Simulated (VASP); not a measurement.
# Si4CO in VASP: relaxation of the atoms with PBEsol

Aim: the relaxation of the atoms of Si4CO with PBEsol.

All numbers are computed with VASP 6.6.1; they aren't measurements. Logs are shortened: lines on timing, memory, paths and dates and some standing lists are left out, and cuts for length are marked.

### 1 The cell of the first run

The cell holds a slab with vacuum, 6 atoms: a = 3.842 Å, b = 3.842 Å, c = 20.550 Å, α = 90.00°, β = 90.00°, γ = 120.00°.

### 2 Relaxation of the atoms, PBEsol

Input file INCAR:

```
  PREC = Accurate
  ENCUT = 520
  EDIFF = 1E-7
  ISMEAR = 0
  SIGMA = 0.05
  LREAL = False
  LASPH = True
  NELM = 120
  ALGO = Normal
  ISIF = 2
  LWAVE = False
  LCHARG = False
  LDIPOL = True
  IDIPOL = 3
  DIPOL = 0.5 0.5 0.325
  GGA = PS
  IBRION = 2
  NSW = 50
  EDIFFG = -0.025
  GGA_COMPAT = False
  NELMIN = 4
  NELMDL = -8
```

Input file KPOINTS:

```
Automatic mesh
0
Gamma
  9 9 1
```

Input file POSCAR:

```
Si4CO
1.0
    3.8416079092      0.0000000000      0.0000000000
   -1.9208039546      3.3269300407      0.0000000000
    0.0000000000      0.0000000000     20.5499118087
Si C O
4 1 1
Selective dynamics
Direct
    0.3333333333      0.6666666667      0.1946480373  F F F
    0.0000000000      0.0000000000      0.2328070785  F F F
    0.0000000000      0.0000000000      0.3529461984  T T T
    0.6666666667      0.3333333333      0.3844255821  T T T
    1.3333333333      0.6666666667      0.3651636090  F F T
    1.3333333333      0.6666666667      0.4211249197  F F T
```

Potentials or basis: VASP PAW PBE potentials, release 64 (Si, C, O).

On the command line:

```
$ cat potpaw_PBE.64/Si/POTCAR potpaw_PBE.64/C/POTCAR potpaw_PBE.64/O/POTCAR > POTCAR
$ mpirun -np 1 vasp_std > vasp.out
```

OUTCAR:

```text
PREC = Accurate
   ENCUT = 520
   EDIFF = 1E-7
   ISMEAR = 0
   LREAL = False
   LASPH = True
   NELM = 120
   ISIF = 2
   GGA = PS
   IBRION = 2
   NSW = 50
   EDIFFG = -0.025
   NELMIN = 4
   NELMDL = -8

 ion  position               nearest neighbor table
   1  0.333  0.667  0.195-   2 2.35   2 2.35   2 2.35
   2  0.000  0.000  0.233-   1 2.35   1 2.35   1 2.35   3 2.47
   3  0.000  0.000  0.353-   5 2.23   5 2.23   5 2.23   4 2.31   4 2.31   4 2.31   2 2.47
   4  0.667  0.333  0.384-   5 2.25   5 2.25   5 2.25   3 2.31   3 2.31   3 2.31   6 2.34   6 2.34
                             6 2.34
   5  0.333  0.667  0.365-   6 1.15   3 2.23   3 2.23   3 2.23   4 2.25   4 2.25   4 2.25
   6  0.333  0.667  0.421-   5 1.15   4 2.34   4 2.34   4 2.34

  LATTYP: Found a hexagonal cell.
 ALAT       =     3.8416079092
 C/A-ratio  =     5.3492996408

  Lattice vectors:

 A1 = (   3.8416079092,   0.0000000000,   0.0000000000)
 A2 = (  -1.9208039546,   3.3269300407,   0.0000000000)
 A3 = (   0.0000000000,   0.0000000000,  20.5499118087)

Analysis of symmetry for initial positions (statically):
=====================================================================
 Subroutine PRICEL returns:
 Original cell was already a primitive cell.

 Routine SETGRP: Setting up the symmetry group for a
 hexagonal supercell.

 Subroutine GETGRP returns: Found  6 space group operations
 (whereof  6 operations were pure point group operations)
 out of a pool of 24 trial point group operations.

The static configuration has the point symmetry C_3v.

Analysis of symmetry for dynamics (positions and initial velocities):
=====================================================================
 Subroutine PRICEL returns:
 Original cell was already a primitive cell.

 Routine SETGRP: Setting up the symmetry group for a
 hexagonal supercell.

 Subroutine GETGRP returns: Found  6 space group operations
 (whereof  6 operations were pure point group operations)
 out of a pool of 24 trial point group operations.

The dynamic configuration has the point symmetry C_3v.

Analysis of constrained symmetry for selective dynamics:
=====================================================================
 Subroutine PRICEL returns:
 Original cell was already a primitive cell.

 Routine SETGRP: Setting up the symmetry group for a
 hexagonal supercell.

 Subroutine GETGRP returns: Found  6 space group operations
 (whereof  6 operations were pure point group operations)
 out of a pool of 24 trial point group operations.

The constrained configuration has the point symmetry C_3v.

 Subroutine INISYM returns: Found  6 space group operations
 (whereof  6 operations are pure point group operations),
 and found     1 'primitive' translations

----------------------------------------------------------------------------------------

                                     Primitive cell

  volume of cell :     262.6435

  direct lattice vectors                    reciprocal lattice vectors
     3.841607909  0.000000000  0.000000000     0.260307669  0.150288703  0.000000000
    -1.920803955  3.326930041  0.000000000     0.000000000  0.300577406  0.000000000
     0.000000000  0.000000000 20.549911809     0.000000000  0.000000000  0.048662009

  length of vectors
     3.841607909  3.841607909 20.549911809     0.300577406  0.300577406  0.048662009

  position of ions in fractional coordinates (direct lattice)
     0.333333333  0.666666667  0.194648037
     0.000000000  0.000000000  0.232807079
     0.000000000  0.000000000  0.352946198
     0.666666667  0.333333333  0.384425582
     0.333333333  0.666666667  0.365163609
     0.333333333  0.666666667  0.421124920

  ion indices of the primitive-cell ions
[... 64 lines left out ...]
   ENCUT  =  520.0 eV  38.22 Ry    6.18 a.u.   7.14  7.14 38.21*2*pi/ulx,y,z
   NELM   =    120;   NELMIN=  4; NELMDL= -8     # of ELM steps
   EDIFF  = 0.1E-06   stopping-criterion for ELM
   LREAL  =      F    real-space projection
   EDIFFG = -.3E-01   stopping-criterion for IOM
   NSW    =     50    number of steps for IOM
   IBRION =      2    ionic relax: 0-MD 1-quasi-New 2-CG
   NFREE  =      1    steps in history (QN), initial steepest desc. (CG)
   ISIF   =      2    stress and relaxation
   ISYM   =      2    0-nonsym 1-usesym 2-fastsym
   POTIM  = 0.5000    time-step for ionic-motion
   TEBEG  =    0.0;   TEEND  =   0.0 temperature during run
   PSTRESS=    0.0 pullay stress
   NELECT =      26.0000    total number of electrons
   NUPDOWN=      -1.0000    fix difference up-down
   EMIN   =  10.00;   EMAX   =-10.00  energy-range for DOS
   EFERMI =   0.00;   METHOD = LEGACY
   ISMEAR =     0;   SIGMA  =   0.05  broadening in eV -4-tet -1-fermi 0-gaus
   EFERMI_NEDOS =   21; number of points for ismear=-14 and -15
   IALGO  =     38    algorithm
   IMIX   =      4    mixing-type and parameters
     AMIX     =   0.40;   BMIX     =  1.00
     AMIX_MAG =   1.60;   BMIX_MAG =  1.00
  volume/ion in A,a.u.               =      43.77       295.40
  Fermi-wavevector in a.u.,A,eV,Ry     =   0.757316  1.431119  7.803313  0.573527
  Thomas-Fermi vector in A             =   1.855634
   LORBIT       =      0    0 simple, 1 ext, 2 COOP (PROOUT), +10 PAW based schemes
   GGA     = PS    functional components
   LHFCALC =     F    Hartree Fock is set to
   AEXX    =    0.0000 exact exchange contribution
   IVDW    =     0    specifies the selected vdW correction
   LEPSILON=     F    determine dielectric tensor
   LRPA    =     F    only Hartree local field effects (RPA)
 conjugate gradient relaxation of ions
 non-spin polarized calculation
 Gauss-broadening in eV      SIGMA  =   0.05
  energy-cutoff  :      520.00
  volume of cell :      262.64
 maximum number of plane-waves:      7131
 NGX is ok and might be reduce to    30
   NGX = 15   NGY = 15   NGZ = 77

--------------------------------------- Ionic step        1  -------------------------------------------

 number of electron      26.0000001 magnetization

 Free energy of the ion-electron system (eV)
  ---------------------------------------------------
  ext. energy  EPLUGINS =         0.00000000
  ---------------------------------------------------
  free energy    TOTEN  =       -32.26018058 eV

  energy without entropy =      -32.25886861  energy(sigma->0) =      -32.25952460

------------------------ aborting loop because EDIFF is reached ----------------------------------------

  FORCE on cell =-STRESS in cart. coord.  units (eV):
  Direction    XX          YY          ZZ          XY          YZ          ZX
  --------------------------------------------------------------------------------------
  -------------------------------------------------------------------------------------
  Total       10.1037043     10.1037043     12.2906778     -0.0000000      0.0000000      0.0000000
  in kB       61.6345944     61.6345944     74.9755654     -0.0000000      0.0000000      0.0000000
  external PRESSURE =      66.0815847 kB  Pullay stress =       0.0000000 kB
[... 101 lines left out ...]
  FREE ENERGIE OF THE ION-ELECTRON SYSTEM (eV)
  ---------------------------------------------------
  free  energy   TOTEN  =       -32.2249017797 eV

  energy  without entropy=      -32.2157242245  energy(sigma->0) =      -32.22031300

[... ionic steps 4 to 21 ...]

--------------------------------------- Ionic step       22  -------------------------------------------

 number of electron      25.9999998 magnetization

------------------------ aborting loop because EDIFF is reached ----------------------------------------
[... 29 lines left out ...]
  FREE ENERGIE OF THE ION-ELECTRON SYSTEM (eV)
  ---------------------------------------------------
  free  energy   TOTEN  =       -33.8335525723 eV

  energy  without entropy=      -33.8276672571  energy(sigma->0) =      -33.83060991

 dipolmoment           0.000000      0.000000     -0.003209 electrons x Angstroem

--------------------------------------- Ionic step       23  -------------------------------------------

 number of electron      25.9999997 magnetization

------------------------ aborting loop because EDIFF is reached ----------------------------------------

 vacuum level on the upper side and lower side of the slab       (xc-potential included)        -0.096        -0.130

  FORCE on cell =-STRESS in cart. coord.  units (eV):
  Direction    XX          YY          ZZ          XY          YZ          ZX
  --------------------------------------------------------------------------------------
  -------------------------------------------------------------------------------------
  Total       -4.4126987     -4.4126987     -0.7898677      0.0000000      0.0000000      0.0000000
  in kB      -26.9183350    -26.9183350     -4.8183494      0.0000000      0.0000000      0.0000000
  external PRESSURE =     -19.5516731 kB  Pullay stress =       0.0000000 kB
[... 27 lines left out ...]
--------------------------------------- Ionic step       24  -------------------------------------------

 number of electron      25.9999997 magnetization

 dipolmoment           0.000000      0.000000      0.002487 electrons x Angstroem

 Free energy of the ion-electron system (eV)
  ---------------------------------------------------
  ext. energy  EPLUGINS =         0.00000000
  ---------------------------------------------------
  free energy    TOTEN  =       -33.83365485 eV

  energy without entropy =      -33.82774009  energy(sigma->0) =      -33.83069747

 E-fermi :  -0.9633     XC(G=0):  -4.1677

 val. band max:       -1.0073583403   @ k =   0.0000   0.0000   0.0000
 cond. band min:      -0.9378779911   @ k =   0.3333   0.0000   0.0000
 fundamental gap:      0.0694803492
 Fermi energy:        -0.9632928185

 k-point     1 :       0.0000    0.0000    0.0000
  band No.  band energies     occupation
      1     -22.4593      2.00000
      2     -13.4638      2.00000
      3     -11.4796      2.00000
      4      -8.5330      2.00000
      5      -7.4052      2.00000
      6      -7.4052      2.00000
[... 219 lines left out ...]
      6      -8.0937      2.00000
[... 9 lines left out ...]
     16       1.4362      0.00000
     17       2.6457      0.00000

------------------------ aborting loop because EDIFF is reached ----------------------------------------

 vacuum level on the upper side and lower side of the slab       (xc-potential included)         0.009        -0.026

  FORCE on cell =-STRESS in cart. coord.  units (eV):
  Direction    XX          YY          ZZ          XY          YZ          ZX
  --------------------------------------------------------------------------------------
  -------------------------------------------------------------------------------------
  Total       -4.2211071     -4.2211071     -0.6143380     -0.0000000      0.0000000      0.0000000
  in kB      -25.7495884    -25.7495884     -3.7475831     -0.0000000      0.0000000      0.0000000
  external PRESSURE =     -18.4155866 kB  Pullay stress =       0.0000000 kB
[... 21 lines left out ...]
  FREE ENERGIE OF THE ION-ELECTRON SYSTEM (eV)
  ---------------------------------------------------
  free  energy   TOTEN  =       -33.8336548528 eV

  energy  without entropy=      -33.8277400858  energy(sigma->0) =      -33.83069747

 reached required accuracy - stopping structural energy minimisation

 vacuum level on the upper side and lower side of the slab         3.867         3.832
```

Wall time 30 min (1 thread of Intel Xeon Platinum 8375C at 2.90GHz (Ice Lake), shared host); peak memory 0.42 GiB.

Results:

```
Free energy               : -33.8337 eV
Energy gained by relaxing : 262.2 meV/atom
Ionic steps               : 24
Band gap on the k mesh    : zero (bands 13 and 14 overlap by 0.08 eV)
```

Step by step:
```csv
step,energy change (eV),largest force on free atoms (eV/Å),pressure (GPa)
1,0.0000,10.3821,6.61
2,0.5735,3.4994,-2.28
3,0.0353,3.3441,-1.88
4,-0.3891,2.9397,-1.33
5,-0.8815,2.1270,0.65
6,-0.8841,2.1802,1.25
7,-0.8871,2.1607,0.97
8,-1.1312,1.2787,0.56
9,-1.2528,0.8262,0.31
10,-1.2624,0.8753,0.28
11,-1.3085,1.1112,1.02
12,-1.3086,1.0684,1.00
13,-1.3547,0.9509,0.73
14,-1.4642,0.6457,-0.02
15,-1.5624,0.2532,-1.34
16,-1.5639,0.2543,-1.50
17,-1.5625,0.5792,-1.96
18,-1.5676,0.1752,-1.72
19,-1.5705,0.0980,-1.68
20,-1.5705,0.0897,-1.68
21,-1.5721,0.0803,-1.72
22,-1.5734,0.0608,-1.80
23,-1.5726,0.1650,-1.96
24,-1.5735,0.0210,-1.84
```

Final structure:
```xyz
6
Lattice="3.8416 0.0000 0.0000 -1.9208 3.3269 0.0000 0.0000 0.0000 20.5499" Properties=species:S:1:pos:R:3 pbc="T T T"
Si    0.0000    2.2180    4.0000
Si    0.0000    0.0000    4.7842
Si   -1.9208    3.3269    7.1229
Si    1.9208    1.1090    8.5645
C     0.0000    2.2180    7.7169
O     0.0000    2.2180    9.1468
```

Levels at points of the mesh, in eV from the Fermi level:
| k point | band 11 | band 12 | band 13 | band 14 | band 15 | band 16 |
| --- | --- | --- | --- | --- | --- | --- |
| (0.00, 0.00, 0.00) | -0.82 | -0.27 | -0.27 | -0.04 | -0.04 | 0.79 |

Caveat: the PAW data sets were made with another functional, which shifts forces and pressure a little.

The gap in the log of VASP goes by the Fermi energy; the results here count the filled bands.